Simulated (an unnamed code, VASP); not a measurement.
# Cu12Sb4S13 (I-43m) in two plane-wave programs

Aim: how closely do two programs agree when they are given the same cell, functional and k mesh? Of the first pair: The structure shown is the start of the unnamed-code relaxation below; VASP solves that cell, so the two are compared at the walk's first step.

Method: plane waves, with VASP 6.6.1 beside it; LDA, in the unnamed code.

### 1. Starting point

Symmetry: I-43m, No. 217, cubic system. The conventional cell has a = 10.298 Å, b = 10.298 Å, c = 10.298 Å, α = 90.00°, β = 90.00°, γ = 90.00°. Nearest to Cu lie 3 S at 2.24 to 2.30 Å. Cu has 4 S at 2.29 Å nearest. Sb has 3 S at 2.46 Å nearest. Nearest to S lie 3 Cu at 2.24 to 2.29 Å and 1 Sb at 2.46 Å. S has 6 Cu at 2.30 Å nearest. Farther neighbours and most contacts between anions are not listed.

### 2. The unnamed code: relaxation, LDA

The unnamed code runs on its default PAW (the set named soft_2) files.

The two programs are compared at the cell with which this relaxation starts, whose forces are those of its first step.

Contents of input.yaml:

```yaml
crystal:
  lattice:
    - [-5.1492432, 5.1492432, 5.1492432]
    - [5.1492432, -5.1492432, 5.1492432]
    - [5.1492432, 5.1492432, -5.1492432]
  atoms:
    - { symbol: Cu, position: [0.22304323, 0.22304323, 0.0], spin: 0.7 }
    - { symbol: Cu, position: [0.77695677, 0.0, 0.77695677], spin: 0.7 }
    - { symbol: Cu, position: [0.75, 0.25, 0.5], spin: 0.7 }
    - { symbol: Cu, position: [0.0, 0.77695677, 0.77695677], spin: 0.7 }
    - { symbol: Cu, position: [0.22304323, 0.0, 0.22304323], spin: 0.7 }
    - { symbol: Cu, position: [0.77695677, 0.77695677, 0.0], spin: 0.7 }
    - { symbol: Cu, position: [0.0, 0.22304323, 0.22304323], spin: 0.7 }
    - { symbol: Cu, position: [0.25, 0.5, 0.75], spin: 0.7 }
    - { symbol: Cu, position: [0.5, 0.25, 0.75], spin: 0.7 }
    - { symbol: Cu, position: [0.5, 0.75, 0.25], spin: 0.7 }
    - { symbol: Cu, position: [0.75, 0.5, 0.25], spin: 0.7 }
    - { symbol: Cu, position: [0.25, 0.75, 0.5], spin: 0.7 }
    - { symbol: Sb, position: [0.54465324, 1.0, 1.0] }
    - { symbol: Sb, position: [0.0, 1.0, 0.54465324] }
    - { symbol: Sb, position: [1.0, 0.54465324, 0.0] }
    - { symbol: Sb, position: [0.45534676, 0.45534676, 0.45534676] }
    - { symbol: S, position: [1.0, 0.48165792, 0.24839044] }
    - { symbol: S, position: [0.23326748, 0.75160956, 0.75160956] }
    - { symbol: S, position: [0.24839044, 0.48165792, 1.0] }
    - { symbol: S, position: [0.75160956, 0.75160956, 0.23326748] }
    - { symbol: S, position: [0.48165792, 1.0, 0.24839044] }
    - { symbol: S, position: [0.75160956, 0.23326748, 0.75160956] }
    - { symbol: S, position: [0.51834208, 0.51834208, 0.76673252] }
    - { symbol: S, position: [0.51834208, 0.76673252, 0.51834208] }
    - { symbol: S, position: [0.76673252, 0.51834208, 0.51834208] }
    - { symbol: S, position: [0.48165792, 0.24839044, 1.0] }
    - { symbol: S, position: [1.0, 0.24839044, 0.48165792] }
    - { symbol: S, position: [0.24839044, 1.0, 0.48165792] }
    - { symbol: S, position: [0.0, 0.0, 0.0] }
magnetization:
  spin_polarized: true
basis:
  ecutwfc: 420
  xc_grid: 2
hamiltonian:
  xc: lda
kpoints:
  mp_grid: { grid: [6, 6, 6] }
scf:
  occupations: { method: fermi_dirac, width: 0.05 }
  max_iter: 150
output:
  forces: true
  stress: true
relax:
  f_tol: 0.01
  max_steps: 60
  cell: {}
checkpoint:
  write: "../lda.run"
  compress: false
  write_wavefunctions: false
  write_every: 100000
```

Run with:

```sh
$ dft run input.yaml --threads 4 --pin off --max-ram 5652MiB --backend cpu --events-out ev --progress --plain --runs-dir out
```

Numbers of over 12 decimals in the logs are rounded to 6 here.

The program printed:

```text
Engine: dft, aarch64-unknown-linux-gnu
Pseudopotentials: kind: paw
Pseudopotential: Cu, paw, valence charge 19, recommended cutoff 420 eV (normal), Cu.paw
Pseudopotential: Sb, paw, valence charge 15, recommended cutoff 420 eV (normal), Sb.paw
Pseudopotential: S, paw, valence charge 6, recommended cutoff 420 eV (normal), S.paw
Functional definition: SPW92
  exchange = slater_x
  correlation = pw_c
Crystal: 29 atoms, lattice volume = 546.123 Å³
Basis set: ecut = 420 eV, 10761 PW (Γ), exchange–correlation on 120×120×120 points (8 copies of the dense FFT grid, shifted against one another)
Bands: 225, of which v1, the nominal top of the filled ones, is band 183 counted from 1 (182 counted from 0)
Symmetry: 24 space group operations
Space group: I-43m (ITA 217), of the structure as read, at distance tolerance 8.2e-5 Å
Magnetic group: BNS 217.78 (UNI 1580), of the structure as read, at distance tolerance 8.2e-5 Å
k-points: 16 of 216 (time reversal used)
Non-local potential: Cu, projectors of the file, l = 0: 3, l = 1: 2, l = 2: 3, l = 3: 1
Non-local potential: Sb, projectors of the file, l = 0: 2, l = 1: 2, l = 2: 2, l = 3: 2
Non-local potential: S, projectors of the file, l = 0: 2, l = 1: 2, l = 2: 2
PAW form: soft (Blöchl's): semilocal exchange-correlation on the pseudo side does not see the compensation charge
PAW frozen core: Cu, regenerated for the run's functional, and the local potential with it (the file was generated under x = pbe(κ = 0.804, μ = 0.219515), c = pbe(β = 0.066725))
PAW frozen core: Sb, regenerated for the run's functional, and the local potential with it (the file was generated under x = pbe(κ = 0.804, μ = 0.219515), c = pbe(β = 0.066725))
PAW frozen core: S, regenerated for the run's functional, and the local potential with it (the file was generated under x = pbe(κ = 0.804, μ = 0.219515), c = pbe(β = 0.066725))
PAW one-centre angular grid: Cu, 590 points (default); XC on 64 Gauss nodes
PAW one-centre angular grid: Sb, 590 points (default); XC on 64 Gauss nodes
PAW one-centre angular grid: S, 110 points (default); XC on 64 Gauss nodes
Initial density: superposition of atomic densities (chi_scale 0.1, normalization cell)
Starting moments: Σ|m| = 8.4 μB on 12 of 29 sites
Initial wavefunctions: pseudopotential atomic-orbital guess
Functional: x = slater, c = lda
SCF iter   1: F=—  HF=-115337.375221 eV  |F-HF|=—  |Δ(HF+E_count)|=         —  Δρ=1.11e-1 (↑1.11e-1 ↓5.19e-2)  dr2=1.08e2  dr2_m=4.85e0  M=2.001 μB ∫|m|=3.749 μB  β_m=0.30  ethr=3.10e-3  ⟨swp⟩=6.0  Hψ=27425  notcnv=0  defer=205
preconditioner: auto → Kerker (q_TF=auto, 2.552 Å⁻¹)  [metal: Δε(μ)=0.011 eV  Ē_g=8.122 eV  σ=0.050 eV  W_gap=0.06  n_scr=140 (ndim 8)  ℏωp=24.1 eV  f_vac=0.000  D(μ)=17.12/eV (n_scr^D=134)]
spin=Collinear: Kerker preconditioning applied to the charge; magnetization (m = ρ↑ − ρ↓) channel mixes plain (no charge-response kernel on spin).
SCF iter   2: F=—  HF=-115327.155148 eV  |F-HF|=—  |Δ(HF+E_count)|=    1.02e1  Δρ=4.75e-2 (↑2.23e-2 ↓4.75e-2)  dr2=8.11e0  dr2_m=4.64e0  M=1.950 μB ∫|m|=2.284 μB  β_m=0.30  ethr=3.10e-3  ⟨swp⟩=2.5  Hψ=15112  notcnv=0  defer=902
SCF iter   3: F=—  HF=-115324.027851 eV  |F-HF|=—  |Δ(HF+E_count)|=    3.13e0  Δρ=3.25e-2 (↑3.25e-2 ↓1.54e-2)  dr2=5.80e0  dr2_m=2.20e0  M=1.922 μB ∫|m|=2.270 μB  β_m=0.30  ethr=2.22e-3  ⟨swp⟩=2.0  Hψ=10911  notcnv=0  defer=1103
SCF iter   4: F=—  HF=-115322.415120 eV  |F-HF|=—  |Δ(HF+E_count)|=    1.61e0  Δρ=1.79e-2 (↑1.79e-2 ↓1.79e-2)  dr2=2.36e-1  dr2_m=1.53e0  M=1.706 μB ∫|m|=1.930 μB  β_m=0.30  ethr=1.58e-3  ⟨swp⟩=2.8  Hψ=9989  notcnv=0  defer=1103
SCF iter   5: F=—  HF=-115322.511980 eV  |F-HF|=—  |Δ(HF+E_count)|=   9.69e-2  Δρ=1.83e-2 (↑9.96e-3 ↓1.83e-2)  dr2=4.22e-1  dr2_m=9.62e-1  M=1.522 μB ∫|m|=1.681 μB  β_m=0.30  ethr=6.46e-5  ⟨swp⟩=2.4  Hψ=12289  notcnv=0  defer=1095
SCF iter   6: F=—  HF=-115322.644004 eV  |F-HF|=—  |Δ(HF+E_count)|=   1.32e-1  Δρ=1.63e-2 (↑5.62e-3 ↓1.63e-2)  dr2=5.13e-1  dr2_m=5.94e-1  M=1.348 μB ∫|m|=1.473 μB  β_m=0.30  ethr=6.46e-5  ⟨swp⟩=2.1  Hψ=9674  notcnv=0  defer=1095
Mixer restart at iter 6: flushing history
spin-set hold released at iteration 6 (site moments contracting): the magnetisation degrees of freedom join the quasi-Newton model from the next iteration; the mixer history was flushed
SCF iter   7: F=—  HF=-115322.609677 eV  |F-HF|=—  |Δ(HF+E_count)|=   3.43e-2  Δρ=8.49e-3 (↑8.09e-3 ↓8.49e-3)  dr2=3.42e-2  dr2_m=3.41e-1  M=1.220 μB ∫|m|=1.328 μB  β_m=0.50  ethr=6.46e-5  ⟨swp⟩=2.0  Hψ=9331  notcnv=0  defer=1095
SCF iter   8: F=—  HF=-115322.667032 eV  |F-HF|=—  |Δ(HF+E_count)|=   5.74e-2  Δρ=8.67e-3 (↑1.93e-3 ↓8.67e-3)  dr2=2.35e-1  dr2_m=1.24e-1  M=0.908 μB ∫|m|=0.977 μB  β_m=0.57  ethr=9.33e-6  ⟨swp⟩=2.0  Hψ=14321  notcnv=0  defer=1101
[...]
SCF iter   4: F=—  HF=-115323.243024 eV  |F-HF|=—  |Δ(HF+E_count)|=   2.40e-7  Δρ=1.69e-6 (↑1.66e-6 ↓1.69e-6)  dr2=3.67e-8  dr2_m=1.85e-12  M=0.000 μB ∫|m|=0.000 μB  β_m=0.68  ethr=4.54e-10  ⟨swp⟩=2.0  Hψ=13061  notcnv=0
[...]
basis re-selected at this cell: Δ(F+E_penalty+E_count) = +1.148e-2 eV, ΔP = -0.002 GPa vs the last step (what re-selecting the basis moved, of the pressure what is left beyond the Pulay correction that the steps carried, after the strain that the cell walked since its last selection, with what the two solves' SCF thresholds leave and, on support functions, any second-order correction that the steps lacked; it is no m [...]
SCF converged after 7 iterations
Magnetization: 0.0000 μB (183.0000 up, 183.0000 down)
Absolute magnetization: 0.0000 μB (∫|ρ↑−ρ↓|, with the PAW one-centre terms)
Spin contamination: 0.0000 ħ² per cell (⟨S²⟩ above its minimum at these occupations)
Per-site moments (μB) at R_I (Å): [(2.887698004955984e-8, 0.906875), (2.887698006488013e-8, 0.906875), (1.22853094258899e-7, 0.922128), (2.887698007078087e-8, 0.906875), (2.8876980314720043e-8, 0.906875), (2.887698029741747e-8, 0.906875), (2.8876980277679226e-8, 0.906875), (1.2285309414232149e-7, 0.922128), (1.2285309414224838e-7, 0.922128), (1.2285309402701545e-7, 0.922128), (1.2285309405787736e-7, 0.922128), (1.228 [...]
Free energy (F): -115323.243024 eV
Harris-Foulkes:  -115323.243024 eV  (|F-HF|=2.04e-10)
Internal energy: -115323.080085 eV  (E = F + TS)
E sigma→0 (E₀):  -115323.161554 eV
Entropy (-TS):   -0.162940 eV (-5.619 meV/atom)
Fermi energy:    9.776129 eV
--- Per-component energies (eV) ---
  E_band       = -6246.026670
  E_kinetic    = 5854.314580
  E_local      = -72653.329586  (includes V_loc(G=0)·N_el)
  E_nonlocal   = 6626.746065
  E_hartree    = 32193.230061
  E_xc         = -2876.146593
  E_vxc        = -2922.230831  (∫ρ·V_xc dr)
  E_paw        = -44254.434758  (= ΣΔE_a)
  E_vpaw       = -7537.989467  (= ΣTr[D̂ρ^β])
  E_aug_tail   = 0.002505  (compensation charges beyond the density's cutoff)
  E_ewald      = -40223.085141
  E_core_change = 9.622783  (= ΣΔE_core)
  E_smearing   = -0.162940  (= −TS)
  E_closure    = 0.000000  (closes the sum)
  Σ components = -115323.243024   (vs F -115323.243024, Δ=0.00e0)
--- Forces (eV/Å), atoms counted from 1 ---
  atom   1  Cu     0.00000000    -0.00000000    -0.00127647
  atom   2  Cu    -0.00000000     0.00127647    -0.00000000
  atom   3  Cu    -0.00000000     0.00000000     0.00000000
  atom   4  Cu     0.00127647    -0.00000000     0.00000000
  atom   5  Cu     0.00000000    -0.00127647    -0.00000000
  atom   6  Cu     0.00000000     0.00000000     0.00127647
  atom   7  Cu    -0.00127647     0.00000000     0.00000000
  atom   8  Cu    -0.00000000     0.00000000     0.00000000
  atom   9  Cu    -0.00000000     0.00000000    -0.00000000
  atom  10  Cu    -0.00000000     0.00000000    -0.00000000
  atom  11  Cu    -0.00000000    -0.00000000     0.00000000
  atom  12  Cu    -0.00000000     0.00000000    -0.00000000
  atom  13  Sb     0.00030760    -0.00030760    -0.00030760
  atom  14  Sb    -0.00030760    -0.00030760     0.00030760
  atom  15  Sb    -0.00030760     0.00030760    -0.00030760
  atom  16  Sb     0.00030760     0.00030760     0.00030760
  atom  17  S     -0.00001943    -0.00002646     0.00002646
  atom  18  S      0.00001943     0.00002646     0.00002646
  atom  19  S      0.00002646    -0.00002646    -0.00001943
  atom  20  S      0.00002646     0.00002646     0.00001943
  atom  21  S     -0.00002646    -0.00001943     0.00002646
  atom  22  S      0.00002646     0.00001943     0.00002646
  atom  23  S     -0.00002646    -0.00002646     0.00001943
  atom  24  S     -0.00002646     0.00001943    -0.00002646
  atom  25  S      0.00001943    -0.00002646    -0.00002646
  atom  26  S     -0.00002646     0.00002646    -0.00001943
  atom  27  S     -0.00001943     0.00002646    -0.00002646
  atom  28  S      0.00002646    -0.00001943    -0.00002646
  atom  29  S     -0.00000000     0.00000000    -0.00000000
  max |Σ_I F_I| component: 5.15e-17 eV/Å
--- Stress (GPa, compression-positive) ---
       -0.003492       0.000000      -0.000000
        0.000000      -0.003492       0.000000
       -0.000000       0.000000      -0.003492
  P = ⅓ Tr σ = -0.0035 GPa (-0.035 kbar)
--- Relaxed structure (5 steps of the walk, 5 accepted, 1 SCFs on fresh bases) ---
  F+E_penalty+E_count = -115323.24302433 eV   max|allowed force component| = 1.276e-3 eV/Å   (the final SCF, on the basis selected at the relaxed cell)
  cell:  # Å, volume = 510.0015 Å³
    - [-5.033118, 5.033118, 5.033118]
    - [5.033118, -5.033118, 5.033118]
    - [5.033118, 5.033118, -5.033118]
  atoms:
    - { symbol: Cu, position: [0.222437, 0.222437, 0] }
    - { symbol: Cu, position: [0.777563, 0, 0.777563] }
    - { symbol: Cu, position: [0.750000, 0.250000, 0.500000] }
    - { symbol: Cu, position: [0, 0.777563, 0.777563] }
    - { symbol: Cu, position: [0.222437, 0, 0.222437] }
    - { symbol: Cu, position: [0.777563, 0.777563, 0] }
    - { symbol: Cu, position: [0, 0.222437, 0.222437] }
    - { symbol: Cu, position: [0.250000, 0.5, 0.75] }
    - { symbol: Cu, position: [0.5, 0.250000, 0.75] }
    - { symbol: Cu, position: [0.500000, 0.750000, 0.250000] }
    - { symbol: Cu, position: [0.750000, 0.500000, 0.250000] }
    - { symbol: Cu, position: [0.250000, 0.750000, 0.500000] }
    - { symbol: Sb, position: [0.553919, 1.0, 1.0] }
    - { symbol: Sb, position: [0.0, 1.0, 0.553919] }
    - { symbol: Sb, position: [1.0, 0.553919, 0.0] }
    - { symbol: Sb, position: [0.446081, 0.446081, 0.446081] }
    - { symbol: S, position: [1.000000, 0.482439, 0.249863] }
    - { symbol: S, position: [0.232576, 0.750137, 0.750137] }
    - { symbol: S, position: [0.249863, 0.482439, 1.000000] }
    - { symbol: S, position: [0.750137, 0.750137, 0.232576] }
    - { symbol: S, position: [0.482439, 1.000000, 0.249863] }
    - { symbol: S, position: [0.750137, 0.232576, 0.750137] }
    - { symbol: S, position: [0.517561, 0.517561, 0.767424] }
    - { symbol: S, position: [0.517561, 0.767424, 0.517561] }
    - { symbol: S, position: [0.767424, 0.517561, 0.517561] }
    - { symbol: S, position: [0.482439, 0.249863, 1.000000] }
    - { symbol: S, position: [1.000000, 0.249863, 0.482439] }
    - { symbol: S, position: [0.249863, 1.000000, 0.482439] }
    - { symbol: S, position: [0, 0, 0] }
```

Run time: 19 min. Hardware: 4 threads of Arm Neoverse V1, shared host; peak memory 4.2 GiB.

(Part 1 of 3 ends here.)

[Lines on the potential files, build, host, timing and source positions are cut from VASP's logs without a mark.]

[Logs are printed without paths, hosts, clocks, repeated set-up lines and the standing remarks that a program may print on its own settings, such as how far it seeks lower states.]

[Hosts, paths, dates, database ids (printed as entryN), source tags and the programs' standing remarks are cut or masked in the printed files.]

[VASP runs that did not converge can be left out without a line of their own.]
